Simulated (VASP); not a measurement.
## YSi2Ir2: structure and properties in VASP

How well does r2SCAN reproduce what experiment finds for YSi2Ir2? The cell is relaxed first, and properties follow on it. The steps: full relaxation (r2SCAN), density, ELF and potential (r2SCAN), band structure (r2SCAN), density of states (r2SCAN), electric field gradients (r2SCAN), independent-particle dielectric function (r2SCAN) and band structure (r2SCAN) with a changed input. The start is a computed cell from the Materials Project.

Main program and level: VASP 6.6.1; r2SCAN; plane waves and PAW (Y_sv, Si, Ir).

**Measured values to reproduce.**

For YIr2Si2, ThCr2Si2-type (low-temperature polymorph) (annealed at 900 C and slowly cooled, 300 K), “Superconductivity in the YIr2Si2 and LaIr2Si2 Polymorphs” (2012, arxiv:1205.6667) gives, by powder XRD, Rietveld: lattice constant a 4.0483 ± 0.0002 Å.

## (1) Starting point

Before any relaxation, the start is as follows. Symmetry: I4/mmm, No. 139, tetragonal system. Conventional cell: a = 4.068 Å, b = 4.068 Å, c = 9.926 Å, α = 90.00°, β = 90.00°, γ = 90.00°. Nearest to Y lie 10 Si at 3.12 to 3.75 Å and 8 Ir at 3.21 Å. Si has 4 Ir at 2.40 Å and 1 Si at 2.42 Å and 5 Y at 3.12 to 3.75 Å nearest. Nearest to Ir lie 4 Si at 2.40 Å and 4 Ir at 2.88 Å and 4 Y at 3.21 Å. Farther neighbours are not listed.

## (2) Full relaxation (r2SCAN)

Properties are meant for the cell that this level of theory prefers, so cell and atoms are relaxed first (ISIF = 3) until forces and stress are small; EDIFFG sets the threshold. r2SCAN adds the kinetic-energy density, costs more than a GGA and is run with LASPH.

Contents of INCAR:

```
SYSTEM = YSi2Ir2
PREC = Accurate
ENCUT = 400
EDIFF = 1E-06
NELM = 100
ISMEAR = 1
SIGMA = 0.2
LREAL = .FALSE.
ALGO = Normal
METAGGA = R2SCAN
LASPH = .TRUE.
NBANDS = 24
LORBIT = 11
LWAVE = .FALSE.
LCHARG = .FALSE.
KPAR = 4
IBRION = 2
NSW = 60
ISIF = 3
EDIFFG = -0.01
```

Contents of POSCAR:

```
YSi2Ir2
1.0
   -4.0681275848      0.0000000000      0.0000000000
    0.0000000000      4.0681275848      0.0000000000
    2.0340637924     -2.0340637924     -4.9628630930
Y Si Ir
1 2 2
Direct
    0.0000000000      0.0000000000      0.0000000000
    0.3780129400      0.3780129400      0.7560258800
    0.6219870600      0.6219870600      0.2439741200
    0.7500000000      0.2500000000      0.5000000000
    0.2500000000      0.7500000000      0.5000000000
```

Contents of KPOINTS:

```
Automatic mesh
0
Gamma
7 7 7
0 0 0
```

Potentials, in the order of the species: Y_sv, Si and Ir (PBE family, release 64).

The run is started by

```
> mpirun -np 4 vasp_std
```

The log of the run:

```text
[banner, memory and clock lines left out]
running    4 mpi-ranks, on    1 nodes
 distrk:  each k-point on    1 cores,    4 groups
 distr:  one band on    1 cores,    1 groups

 POSCAR found type information on POSCAR Y SiIr
 POSCAR found :  3 types and       5 ions
|                                                                             |
|               ----> ADVICE to this user running VASP <----                  |
|                                                                             |
|     You enforced a specific xc type in the INCAR file but a different       |
|     [... a line on the potential file left out ...]
|     I HOPE YOU KNOW WHAT YOU ARE DOING!                                     |
|                                                                             |

 LDA part: xc-table for (None), standard interpolation
 POSCAR, INCAR and KPOINTS ok, starting setup
 FFT: planning ... GRIDC
 FFT: planning ... GRID_SOFT
 FFT: planning ... GRID
 WAVECAR not read
 entering main loop
       N       E                     dE             d eps       ncg     rms          rms(c)
DAV:   1     0.111441169516E+03    0.11144E+03   -0.14815E+04  1920   0.122E+03
DAV:   2    -0.140060824063E+03   -0.25150E+03   -0.24026E+03  1952   0.358E+02
DAV:   3    -0.157607343924E+03   -0.17547E+02   -0.17184E+02  2776   0.796E+01
DAV:   4    -0.158288367833E+03   -0.68102E+00   -0.67897E+00  2992   0.163E+01
DAV:   5    -0.158304638920E+03   -0.16271E-01   -0.16266E-01  2728   0.200E+00    0.384E+01
DAV:   6    -0.149010282305E+03    0.92944E+01   -0.13170E+01  3184   0.313E+01    0.167E+01
DAV:   7    -0.148599270997E+03    0.41101E+00   -0.45547E+00  2960   0.162E+01    0.138E+01
DAV:   8    -0.148531690844E+03    0.67580E-01   -0.58187E-01  2960   0.660E+00    0.468E+00
DAV:   9    -0.148507856630E+03    0.23834E-01   -0.32849E-01  2920   0.425E+00    0.922E-01
DAV:  10    -0.148501549558E+03    0.63071E-02   -0.51697E-02  2872   0.202E+00    0.355E-01
DAV:  11    -0.148501710606E+03   -0.16105E-03   -0.13968E-03  2416   0.251E-01    0.153E-01
DAV:  12    -0.148501753172E+03   -0.42566E-04   -0.23719E-04  2560   0.103E-01    0.239E-02
DAV:  13    -0.148501756698E+03   -0.35261E-05   -0.19671E-05  2864   0.263E-02    0.367E-02
DAV:  14    -0.148501758101E+03   -0.14028E-05   -0.36957E-06  2144   0.143E-02    0.543E-03
DAV:  15    -0.148501758416E+03   -0.31504E-06   -0.88792E-07  1648   0.722E-03
   1 F= -.14850176E+03 E0= -.14849997E+03  d E =-.148502E+03
 curvature:   0.00 expect dE= 0.000E+00 dE for cont linesearch  0.000E+00
 trial: gam= 0.00000 g(F)=  0.379E-03 g(S)=  0.241E-03 ort = 0.000E+00 (trialstep = 0.100E+01)
 search vector abs. value=  0.620E-03
 bond charge predicted
       N       E                     dE             d eps       ncg     rms          rms(c)
DAV:   1    -0.148502396702E+03   -0.63860E-03   -0.23923E-02  2032   0.124E+00    0.161E-01
DAV:   2    -0.148502107710E+03    0.28899E-03   -0.11186E-03  2872   0.266E-01    0.652E-02
DAV:   3    -0.148502023218E+03    0.84492E-04   -0.21333E-04  3064   0.846E-02    0.464E-02
DAV:   4    -0.148502016202E+03    0.70152E-05   -0.56642E-05  3176   0.502E-02    0.416E-02
DAV:   5    -0.148502017934E+03   -0.17321E-05   -0.10969E-05  2768   0.217E-02    0.109E-02
DAV:   6    -0.148502017457E+03    0.47783E-06   -0.40730E-06  2552   0.157E-02
   2 F= -.14850202E+03 E0= -.14850030E+03  d E =-.259040E-03
 trial-energy change:   -0.000259  1 .order   -0.000261   -0.000620    0.000099
 step:   0.8628(harm=  0.8628)  dis= 0.00261  next Energy=  -148.502026 (dE=-0.267E-03)
 bond charge predicted
       N       E                     dE             d eps       ncg     rms          rms(c)
DAV:   1    -0.148502031130E+03   -0.13195E-04   -0.44910E-04  2032   0.170E-01    0.221E-02
DAV:   2    -0.148502025764E+03    0.53659E-05   -0.22281E-05  2896   0.369E-02    0.962E-03
DAV:   3    -0.148502023899E+03    0.18648E-05   -0.37200E-06  2312   0.118E-02    0.615E-03
DAV:   4    -0.148502023576E+03    0.32285E-06   -0.12203E-06  1456   0.813E-03
   3 F= -.14850202E+03 E0= -.14850030E+03  d E =-.265160E-03
 curvature:  -0.43 expect dE=-0.105E-04 dE for cont linesearch -0.303E-08
 trial: gam= 0.03588 g(F)=  0.582E-05 g(S)=  0.185E-04 ort = 0.209E-05 (trialstep = 0.973E+00)
 search vector abs. value=  0.253E-04
 reached required accuracy - stopping structural energy minimisation
```

It took 2.2 min on 4 MPI ranks of AMD EPYC 7R43, shared host; peak memory 0.82 GiB.

The logs omit lines about the potential files and the build; timing stands in the text.

OUTCAR, selected parts (step 2):

```text
ion  position               nearest neighbor table
   1  0.000  0.000  0.000-   2 3.12   3 3.12   3 3.12   3 3.12   2 3.12   2 3.12   3 3.12   2 3.12
                             5 3.21   4 3.21   5 3.21   4 3.21   4 3.21   5 3.21   5 3.21   4 3.21
   2  0.378  0.378  0.756-   5 2.40   4 2.40   4 2.40   5 2.40   3 2.42   1 3.12   1 3.12   1 3.12
                             1 3.12   1 3.75
   3  0.622  0.622  0.244-   5 2.40   4 2.40   4 2.40   5 2.40   2 2.42   1 3.12   1 3.12   1 3.12
                             1 3.12   1 3.75
   4  0.750  0.250  0.500-   2 2.40   3 2.40   3 2.40   2 2.40   5 2.88   5 2.88   5 2.88   5 2.88
                             1 3.21   1 3.21   1 3.21   1 3.21
   5  0.250  0.750  0.500-   2 2.40   3 2.40   3 2.40   2 2.40   4 2.88   4 2.88   4 2.88   4 2.88
                             1 3.21   1 3.21   1 3.21   1 3.21

  LATTYP: Found a body centered tetragonal cell.
 ALAT       =     4.0681275848
 C/A-ratio  =     2.4398758345

 Subroutine GETGRP returns: Found 16 space group operations
 (whereof 16 operations were pure point group operations)

The static configuration has the point symmetry D_4h.

 Found     40 irreducible k-points:

   k-points           NKPTS =     40   k-points in BZ     NKDIM =     40   number of bands    NBANDS=     24

   dimension x,y,z NGX =    28 NGY =   28 NGZ =   40
   dimension x,y,z NGXF=    56 NGYF=   56 NGZF=   80

   ENCUT  =  400.0 eV  29.40 Ry    5.42 a.u.   6.63  6.63  9.35*2*pi/ulx,y,z

   NELECT =      37.0000    total number of electrons

 k-points in reciprocal lattice and weights: Automatic mesh
   0.00000000  0.00000000  0.00000000       0.003
   0.14285714  0.00000000 -0.00000000       0.023
   0.28571429  0.00000000  0.00000000       0.023
   0.42857143  0.00000000 -0.00000000       0.023
   0.14285714  0.14285714 -0.00000000       0.023
   0.28571429  0.14285714 -0.00000000       0.047
   0.42857143  0.14285714 -0.00000000       0.047
  -0.42857143  0.14285714  0.00000000       0.047
  -0.28571429  0.14285714  0.00000000       0.047
[...]
0.00000000  0.00000000  0.42857143       0.006
   0.14285714  0.00000000  0.42857143       0.012

 average (electrostatic) potential at core
       1 -36.6354       2 -84.1497       3 -84.1497       4 -55.2938       5 -55.2938

 E-fermi :   8.3352

 k-point     1 :       0.0000    0.0000    0.0000
  band No.  band energies     occupation
    ...
     15       6.1052      2.00000
     16       7.0409      2.00000
     17       7.1025      2.00000
     18       7.1025      2.00000
     19       7.7276      2.00015
     20       9.0615     -0.00000
     21      10.7134     -0.00000
     22      10.7134     -0.00000
     23      11.2274     -0.00000
     24      12.2625     -0.00000

 k-point     2 :       0.1429    0.0000   -0.0000
  band No.  band energies     occupation
    ...
     15       6.2561      2.00000
     16       6.7400      2.00000
     17       6.7597      2.00000
     18       6.9461      2.00000
     19       7.7712      2.00049
     20       9.2380     -0.00000
     21       9.8678     -0.00000
     22      10.5101     -0.00000
     23      12.4997      0.00000
     24      12.7438      0.00000

 k-point     3 :       0.2857    0.0000    0.0000
  band No.  band energies     occupation
    ...
     15       5.9672      2.00000
     16       6.0098      2.00000
     17       6.0786      2.00000
     18       6.9254      2.00000
     19       8.2897      1.37398
     20       8.7759     -0.00785
     21      10.2540     -0.00000
     22      10.7144     -0.00000
     23      12.8726      0.00000
     24      13.1827      0.00000

  Total       -0.0291225     -0.0291225     -0.0149062      0.0000000      0.0000000      0.0000000
  in kB       -0.5675061     -0.5675061     -0.2904763      0.0000000      0.0000000      0.0000000
  external PRESSURE =      -0.4751628 kB  Pullay stress =       0.0000000 kB

  energy-cutoff  :      400.00
  volume of cell :       82.22
      direct lattice vectors                 reciprocal lattice vectors
    -4.071473686  0.000000000 -0.000000000    -0.245611314  0.000000000 -0.100810383
     0.000000000  4.071473686  0.000000000     0.000000000  0.245611314 -0.100810383
     2.035736843 -2.035736843 -4.959806591     0.000000000  0.000000000 -0.201620765

 POSITION                                       TOTAL-FORCE (eV/Angst)
 -----------------------------------------------------------------------------------
     -0.00000      0.00000     -0.00000         0.000000     -0.000000      0.000000
      0.00000     -0.00000     -3.74714         0.000000     -0.000000      0.007770
     -2.03574      2.03574     -1.21267        -0.000000      0.000000     -0.007770
     -2.03574      0.00000     -2.47990        -0.000000      0.000000      0.000000
      0.00000      2.03574     -2.47990         0.000000     -0.000000      0.000000
 -----------------------------------------------------------------------------------
    total drift:                               -0.000000      0.000000     -0.000000

  FREE ENERGIE OF THE ION-ELECTRON SYSTEM (eV)
  ---------------------------------------------------
  free  energy   TOTEN  =      -148.5020235761 eV

  energy  without entropy=     -148.4968527950  energy(sigma->0) =     -148.50029998

 reached required accuracy - stopping structural energy minimisation

 total charge
# of ion       s       p       d       f       tot
--------------------------------------------------
    1        2.156   6.360   0.932   0.047   9.495
    2        0.724   0.940   0.000   0.000   1.664
    3        0.724   0.940   0.000   0.000   1.664
    4        0.675   0.750   7.191   0.000   8.616
    5        0.675   0.750   7.191   0.000   8.616
--------------------------------------------------
tot          4.955   9.738  15.314   0.047  30.054

[... 3 further parts left out ...]
```

This run has no spin polarisation. Its electron count is odd, so without a moment it is a metal by construction. The PAW data sets were made with PBE, which is usual practice but a small mismatch for other functionals. The run keeps the 16 symmetry operations of its start, so it cannot find a distortion of lower symmetry.

Little changed from the start: no atom moved by 0.005 Å and no cell edge by 0.1 %.

This step gave:

- electrons: 37
- bands: 24
- irreducible k-points: 40
- symmetry operations: 16
- free energy (TOTEN): -148.5020 eV
- energy at zero smearing: -148.5003 eV
- Fermi energy: 8.335 eV
- pressure: -0.04752 GPa
- metallic, judged on the points sampled: yes
- SCF cycles over all ionic steps: 25

It ends with a largest force of 0.008 eV/Å and a pressure of -0.05 GPa.

(Continued in part 2 of 4.)

[Lines on the potential files, build, host, timing and source positions are cut from VASP's logs without a mark.]

[Logs are printed without paths, hosts, clocks, repeated set-up lines and the standing remarks that a program may print on its own settings, such as how far it seeks lower states.]

[Hosts, paths, dates, database ids (printed as entryN), source tags and the programs' standing remarks are cut or masked in the printed files.]

[A measured line is paired with the nearest computed mode of its activity, which favours agreement.]

[In band tables of VASP the shares of atoms and orbitals are scaled to a sum of 1 inside the atoms' spheres.]
